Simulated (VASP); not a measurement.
# B17BrN17 (a cell with a defect) in VASP: a series of runs, part 2 of 2

VASP 6.6.1. The steps go on from the part before.

### Step 4. Single point, PBE, collinear spin

INCAR reads:

```
SYSTEM = B17BrN17
  PREC = Accurate
  ENCUT = 520
  EDIFF = 1E-7
  ISMEAR = 0
  SIGMA = 0.01
  LREAL = Auto
  LASPH = .TRUE.
  NELM = 150
  ALGO = Normal
  ISIF = 2
  LWAVE = .FALSE.
  LCHARG = .FALSE.
  ISPIN = 2
  MAGMOM = 0 0.01 0 0.01 0 0 0 0.01 0 0 0 0 0 0 0.01 0 0 0.02 0.01 0.07 0 0.02 0 0.01 0.42 0 0.03 0.01 0.01 0 0.39 0.01 0.03 0 0.12
  LORBIT = 11
  NUPDOWN = 2.0
  GGA = PE
  NBANDS = 98
  NELECT = 142.0
```

KPOINTS reads:

```
Automatic mesh
0
Gamma
  1 1 1
  0.25 0.25 0.25
```

POSCAR reads:

```
B17BrN17
1.0
    7.4650312800      0.0000000000      0.0000000000
   -3.7325156400      6.4649067300      0.0000000000
    0.0000000000      0.0000000000      6.4954828800
B N Br
17 17 1
Direct
    0.1092245055      0.2158764654      0.2427577827
    0.1954657407      0.1046609048      0.7446999758
    0.1095294823      0.5490454602      0.2522772109
    0.2168221273      0.4463195691      0.7831464481
    0.1090556739      0.8820496434      0.2408190251
    0.2197416484      0.7805957464      0.7540763522
    0.4428905317      0.2161090914      0.2192081784
    0.5693799610      0.1049514308      0.7401114674
    0.4430344227      0.5495491526      0.2348652220
    0.4425831164      0.8820221170      0.2428506937
    0.5537532373      0.7775361913      0.7718508875
    0.7763268196      0.2158713549      0.2432474797
    0.8839861941      0.1082232459      0.7792523612
    0.7762221963      0.5496682675      0.2345607689
    0.8887761217      0.4453008719      0.7764384069
    0.7760453782      0.8823740329      0.2480883797
    0.8833855285      0.7772753173      0.7698351925
    0.1038182709      0.2232295048      0.7811912253
    0.2198880843      0.1048981215      0.2280008301
    0.1106643603      0.5598904993      0.7652150192
    0.2203939156      0.4381645066      0.2498942348
    0.1081732543      0.8908130929      0.7538720336
    0.2201642139      0.7717166034      0.2467370025
    0.5534667797      0.1049848040      0.2303033012
    0.4322170910      0.5637680438      0.8061365926
    0.5538737565      0.4389967707      0.2193120304
    0.4425727725      0.8907978176      0.7516745037
    0.5536186400      0.7719328316      0.2480505661
    0.7797910426      0.2225590330      0.7762532859
    0.8867883470      0.1051073157      0.2508913858
    0.7922209398      0.5631187831      0.7868577457
    0.8864575453      0.4383110556      0.2475418055
    0.7742810458      0.8882769770      0.7677424506
    0.8868556132      0.7719160275      0.2455623371
    0.4717343117      0.2858286670      0.6353159796
```

Command:

```console
> cat potpaw_PBE.64/B/POTCAR potpaw_PBE.64/N/POTCAR potpaw_PBE.64/Br/POTCAR > POTCAR
> mpirun -np 1 vasp_std > vasp.out
```

Wall time 16 min (1 thread of Intel Xeon Platinum 8259CL at 2.50GHz (Skylake/Cascade Lake), shared host); peak memory 0.62 GiB.

Results (log left out):

```
Free energy                                           : -295.6501 eV
Largest force                                         : 0.312 eV/Å
Net moment                                            : 2.00 μB per cell
Site moments                                          : B +0.00, +0.01, -0.00 (each value once); N +0.02, +0.01, +0.07, +0.00, +0.04, +0.52, +0.03 (each value once); Br +0.19 μB
Valence electrons inside the program's atomic spheres : B 2.20, 2.16, 2.19, 2.24, 2.18, 2.15, 2.21, 2.25, 2.23 (each value once); N 4.07, 4.03, 4.04, 3.85, 4.08, 3.87, 4.05 (each value once); Br 4.95
```

Forces in eV/Å, atoms in the order of the input:
```
B   -0.202  0.104  0.017
B   -0.037  0.026  0.055
B   -0.237  0.109 -0.004
B    0.215 -0.065  0.019
B   -0.169  0.088  0.003
B    0.225 -0.134 -0.018
B   -0.159  0.090 -0.029
B    0.005 -0.133  0.042
B   -0.183  0.158  0.036
B   -0.152  0.133 -0.015
B    0.153 -0.195  0.104
B   -0.205  0.127 -0.016
B    0.232 -0.086 -0.042
B   -0.149  0.101  0.003
B    0.312  0.000  0.010
B   -0.215  0.104 -0.001
B   -0.147 -0.021 -0.034
N   -0.138 -0.003 -0.031
N    0.199 -0.090  0.007
N   -0.268  0.030  0.035
N    0.201 -0.122 -0.023
N    0.045  0.059 -0.019
N    0.157 -0.107  0.008
N    0.178 -0.119  0.010
N   -0.173  0.145 -0.101
N    0.163 -0.127 -0.020
N   -0.119  0.120 -0.032
N    0.185 -0.136  0.006
N   -0.167  0.149 -0.026
N    0.206 -0.100 -0.002
N   -0.064  0.031  0.035
N    0.201 -0.110  0.015
N   -0.085  0.082 -0.028
N    0.193 -0.109  0.000
Br  -0.003  0.000  0.039
```

Caveat: the k points lie up to 0.49 Å⁻¹ apart; the cell carries a net charge on a neutralising background, which shifts energy and pressure; the cell is charged against a uniform background, so pressure and absolute levels hang on convention; the total moment is fixed, so each spin has its own Fermi level and the state may be an excited one.

### Step 5. Single point, PBE, collinear spin

Changes to INCAR since step 4:

```diff
@@ -1,5 +1,4 @@
-SYSTEM = B17BrN17
   PREC = Accurate
   ENCUT = 520
-  EDIFF = 1E-7
+  EDIFF = 1E-6
   ISMEAR = 0
@@ -7,3 +6,3 @@
   LREAL = Auto
-  LASPH = .TRUE.
+  LASPH = T
   NELM = 150
@@ -11,4 +10,4 @@
   ISIF = 2
-  LWAVE = .FALSE.
-  LCHARG = .FALSE.
+  LWAVE = F
+  LCHARG = F
   ISPIN = 2
```

KPOINTS is that of step 4.

Changes to POSCAR since step 4:

```diff
@@ -2,5 +2,5 @@
 1.0
-    7.4650312800      0.0000000000      0.0000000000
-   -3.7325156400      6.4649067300      0.0000000000
-    0.0000000000      0.0000000000      6.4954828800
+    7.4650312844      0.0000000000      0.0000000000
+   -3.7325156422      6.4649067324      0.0000000000
+    0.0000000000      0.0000000000      6.4954828762
 B N Br
```

Potentials or basis: VASP PAW PBE potentials, release 64 (B, N, Br).

Command:

```console
> cat potpaw_PBE.64/B/POTCAR potpaw_PBE.64/N/POTCAR potpaw_PBE.64/Br/POTCAR > POTCAR
> mpirun -np 1 vasp_std > vasp.out
```

OUTCAR:

```text
PREC = Accurate
   ENCUT = 520
   EDIFF = 1E-6
   ISMEAR = 0
   LREAL = Auto
   LASPH = T
   NELM = 150
   ISIF = 2
   ISPIN = 2
   LORBIT = 11
   NUPDOWN = 2.0
   GGA = PE
   NELECT = 142.0

 ion  position               nearest neighbor table
   1  0.109  0.216  0.243-  19 1.44  21 1.44  30 1.44
   2  0.195  0.105  0.745-  18 1.38  22 1.39  35 1.95
   3  0.110  0.549  0.252-  21 1.43  23 1.44  32 1.44
   4  0.217  0.446  0.783-  25 1.40  20 1.43  18 1.44
   5  0.109  0.882  0.241-  23 1.43  34 1.44  19 1.44
   6  0.220  0.781  0.754-  20 1.43  22 1.43  27 1.44
[... 16 lines left out ...]
  23  0.220  0.772  0.247-   5 1.43  10 1.44   3 1.44
  24  0.553  0.105  0.230-   7 1.44  12 1.44  10 1.44
  25  0.432  0.564  0.806-   4 1.40  11 1.40
  26  0.554  0.439  0.219-   9 1.43  14 1.44   7 1.44
  27  0.443  0.891  0.752-   8 1.39   6 1.44  11 1.46
  28  0.554  0.772  0.248-  10 1.43  16 1.44   9 1.44
  29  0.780  0.223  0.776-   8 1.38  13 1.41  15 1.44
  30  0.887  0.105  0.251-  12 1.43   1 1.44  16 1.44
  31  0.792  0.563  0.787-  15 1.39  17 1.39
  32  0.886  0.438  0.248-  14 1.44  12 1.44   3 1.44
  33  0.774  0.888  0.768-  17 1.42  13 1.42  11 1.43
  34  0.887  0.772  0.246-  16 1.43   5 1.44  14 1.44
  35  0.472  0.286  0.635-   2 1.95   8 1.95

  LATTYP: Found a hexagonal cell.
 ALAT       =     7.4650312844
 C/A-ratio  =     0.8701213202

  Lattice vectors:

 A1 = (   7.4650312844,   0.0000000000,   0.0000000000)
 A2 = (  -3.7325156422,   6.4649067324,   0.0000000000)
 A3 = (   0.0000000000,   0.0000000000,   6.4954828762)

Analysis of symmetry for initial positions (statically):
=====================================================================
 Subroutine PRICEL returns:
 Original cell was already a primitive cell.

 Routine SETGRP: Setting up the symmetry group for a
 hexagonal supercell.

 Subroutine GETGRP returns: Found  1 space group operations
 (whereof  1 operations were pure point group operations)
 out of a pool of 24 trial point group operations.

The static configuration has the point symmetry C_1 .

Analysis of symmetry for dynamics (positions and initial velocities):
=====================================================================
 Subroutine PRICEL returns:
 Original cell was already a primitive cell.

 Routine SETGRP: Setting up the symmetry group for a
 hexagonal supercell.

 Subroutine GETGRP returns: Found  1 space group operations
 (whereof  1 operations were pure point group operations)
 out of a pool of 24 trial point group operations.

The dynamic configuration has the point symmetry C_1 .

Analysis of structural, dynamic, and magnetic symmetry:
=====================================================================
 Subroutine PRICEL returns:
 Original cell was already a primitive cell.

 Routine SETGRP: Setting up the symmetry group for a
 hexagonal supercell.

 Subroutine GETGRP returns: Found  1 space group operations
 (whereof  1 operations were pure point group operations)
 out of a pool of 24 trial point group operations.

The overall configuration has the point symmetry C_1 .

 Subroutine INISYM returns: Found  1 space group operations
[... 145 lines left out ...]
   LREAL  =      T    real-space projection
   EDIFFG = 0.1E-04   stopping-criterion for IOM
   NSW    =      0    number of steps for IOM
[... 5 lines left out ...]
   TEBEG  =    0.0;   TEEND  =   0.0 temperature during run
   PSTRESS=    0.0 pullay stress
   NELECT =     142.0000    total number of electrons
   NUPDOWN=       2.0000    fix difference up-down
   EMIN   =  10.00;   EMAX   =-10.00  energy-range for DOS
   EFERMI =   0.00;   METHOD = LEGACY
   ISMEAR =     0;   SIGMA  =   0.01  broadening in eV -4-tet -1-fermi 0-gaus
   EFERMI_NEDOS =   21; number of points for ismear=-14 and -15
   IALGO  =     38    algorithm
   IMIX   =      4    mixing-type and parameters
     AMIX     =   0.40;   BMIX     =  1.00
     AMIX_MAG =   1.60;   BMIX_MAG =  1.00
  volume/ion in A,a.u.               =       8.96        60.44
  Fermi-wavevector in a.u.,A,eV,Ry     =   1.257291  2.375936 21.507829  1.580781
  Thomas-Fermi vector in A             =   2.390957
   LORBIT       =     11    0 simple, 1 ext, 2 COOP (PROOUT), +10 PAW based schemes
   GGA     = PE    functional components
   LHFCALC =     F    Hartree Fock is set to
   AEXX    =    0.0000 exact exchange contribution
   IVDW    =     0    specifies the selected vdW correction
   LEPSILON=     F    determine dielectric tensor
   LRPA    =     F    only Hartree local field effects (RPA)
 spin polarized calculation
 Gauss-broadening in eV      SIGMA  =   0.01
  energy-cutoff  :      520.00
  volume of cell :      313.48
 maximum number of plane-waves:      8452
   NGX = 27   NGY = 27   NGZ = 25

 number of electron     141.9999998 magnetization       2.0000114

 Free energy of the ion-electron system (eV)
  ---------------------------------------------------
  ext. energy  EPLUGINS =         0.00000000
  ---------------------------------------------------
  free energy    TOTEN  =      -295.65006150 eV

  energy without entropy =     -295.65006150  energy(sigma->0) =     -295.65006150

 E-fermi :   2.8332     XC(G=0): -10.2712

 val. band max:        2.7368388951   @ k =  -0.2500  -0.2500   0.2500
 cond. band min:       3.1695415584   @ k =   0.5000  -0.2500   0.2500
 fundamental gap:      0.4327026633
 Fermi energy:         2.7532280591

 spin component 1

 k-point     1 :       0.2500    0.2500    0.2500
  band No.  band energies     occupation
      1     -15.3657      1.00000
      2     -14.8332      1.00000
      3     -14.6819      1.00000
      4     -14.2080      1.00000
      5     -13.7435      1.00000
      6     -13.6689      1.00000
[... 505 lines left out ...]
     82       9.1879      0.00000
     83       9.5623      0.00000
 Fermi energy:         2.8332461432

 spin component 2

 k-point     1 :       0.2500    0.2500    0.2500
  band No.  band energies     occupation
      1     -15.2539      1.00000
      2     -14.6985      1.00000
      3     -14.4851      1.00000
      4     -14.1954      1.00000
      5     -13.7108      1.00000
      6     -13.6619      1.00000
[... 505 lines left out ...]
     82       9.2496      0.00000
     83       9.6375      0.00000
 [bands above 83 left out]

------------------------ aborting loop because EDIFF is reached ----------------------------------------

  FORCE on cell =-STRESS in cart. coord.  units (eV):
  Direction    XX          YY          ZZ          XY          YZ          ZX
  --------------------------------------------------------------------------------------
  -------------------------------------------------------------------------------------
  Total       30.8618458     20.1077791      3.3395801     -0.7297168     -0.0532909     -0.0849878
  in kB      157.7346629    102.7707083     17.0685690     -3.7295773     -0.2723696     -0.4343721
  external PRESSURE =      92.5246467 kB  Pullay stress =       0.0000000 kB

 VOLUME and BASIS-vectors are now :
 -----------------------------------------------------------------------------
  energy-cutoff  :      520.00
  volume of cell :      313.48
      direct lattice vectors                 reciprocal lattice vectors
     7.465031284  0.000000000  0.000000000     0.133957911  0.077340636  0.000000000
    -3.732515642  6.464906732  0.000000000     0.000000000  0.154681273  0.000000000
     0.000000000  0.000000000  6.495482876     0.000000000  0.000000000  0.153953142

 POSITION                                       TOTAL-FORCE (eV/Angst)
 -----------------------------------------------------------------------------------
      0.00960      1.39562      1.57683        -0.202221      0.103993      0.017262
      1.06851      0.67662      4.83719        -0.036908      0.026343      0.054914
     -1.23168      3.54953      1.63866        -0.237202      0.108617     -0.004193
     -0.04731      2.88541      5.08691         0.215365     -0.065258      0.019305
     -2.47816      5.70237      1.56424        -0.168786      0.088165      0.002712
     -1.27321      5.04648      4.89809         0.224947     -0.134091     -0.018386
[... 27 lines left out ...]
      3.73922      4.99037      1.59505         0.192968     -0.109097      0.000049
      2.45465      1.84786      4.12668        -0.002992     -0.000290      0.038728
 -----------------------------------------------------------------------------------
    total drift:                               -0.007994      0.001135     -0.002578

  FREE ENERGIE OF THE ION-ELECTRON SYSTEM (eV)
  ---------------------------------------------------
  free  energy   TOTEN  =      -295.6500614998 eV

  energy  without entropy=     -295.6500614998  energy(sigma->0) =     -295.65006150

 total charge

# of ion       s       p       d       tot
------------------------------------------
    1        0.756   1.443   0.000   2.198
    2        0.764   1.392   0.000   2.156
    3        0.754   1.437   0.000   2.191
    4        0.763   1.473   0.000   2.236
    5        0.756   1.442   0.000   2.198
    6        0.752   1.432   0.000   2.184
[... 27 lines left out ...]
   34        1.231   2.805   0.000   4.036
   35        1.642   3.205   0.102   4.949
--------------------------------------------------
tot         35.545  75.045   0.102 110.693

 magnetization (x)

# of ion       s       p       d       tot
------------------------------------------
    1       -0.000   0.001   0.000   0.001
    2        0.004   0.010   0.000   0.014
    3       -0.000   0.000   0.000  -0.000
    4        0.001   0.007   0.000   0.008
    5       -0.000  -0.000   0.000  -0.000
    6       -0.001  -0.002   0.000  -0.003
[... 27 lines left out ...]
   34        0.000   0.003   0.000   0.003
   35        0.019   0.159   0.014   0.193
--------------------------------------------------
tot          0.127   1.380   0.014   1.521
```

Wall time 15 min (1 thread of Intel Xeon Platinum 8259CL at 2.50GHz (Skylake/Cascade Lake), shared host); peak memory 0.63 GiB.

Results:

* Free energy: -295.6501 eV
* Largest force: 0.312 eV/Å
* Net moment: 2.00 μB per cell
* Site moments: B +0.00, +0.01, -0.00 (each value once); N +0.02, +0.01, +0.07, +0.00, +0.04, +0.52, +0.03 (each value once); Br +0.19 μB
* Valence electrons inside the program's atomic spheres: B 2.20, 2.16, 2.19, 2.24, 2.18, 2.15, 2.21, 2.25, 2.23 (each value once); N 4.07, 4.03, 4.04, 3.85, 4.08, 3.87, 4.05 (each value once); Br 4.95

Forces on the atoms (eV/Å):
```
B   -0.202  0.104  0.017
B   -0.037  0.026  0.055
B   -0.237  0.109 -0.004
B    0.215 -0.065  0.019
B   -0.169  0.088  0.003
B    0.225 -0.134 -0.018
B   -0.159  0.090 -0.029
B    0.005 -0.133  0.042
B   -0.183  0.158  0.036
B   -0.152  0.133 -0.015
B    0.153 -0.195  0.104
B   -0.205  0.127 -0.016
B    0.232 -0.086 -0.042
B   -0.149  0.101  0.003
B    0.312  0.000  0.010
B   -0.215  0.104 -0.001
B   -0.147 -0.021 -0.034
N   -0.138 -0.003 -0.031
N    0.199 -0.090  0.007
N   -0.268  0.030  0.035
N    0.201 -0.122 -0.023
N    0.045  0.059 -0.019
N    0.157 -0.107  0.008
N    0.178 -0.119  0.010
N   -0.173  0.145 -0.101
N    0.163 -0.127 -0.020
N   -0.119  0.120 -0.032
N    0.185 -0.136  0.006
N   -0.167  0.149 -0.026
N    0.206 -0.100 -0.002
N   -0.064  0.031  0.035
N    0.201 -0.110  0.015
N   -0.085  0.082 -0.028
N    0.193 -0.109  0.000
Br  -0.003  0.000  0.039
```

Caveat: the k points lie up to 0.49 Å⁻¹ apart; the cell carries a net charge on a neutralising background, which shifts energy and pressure; the cell is charged against a uniform background, so pressure and absolute levels hang on convention; the total moment is fixed, so each spin has its own Fermi level and the state may be an excited one.
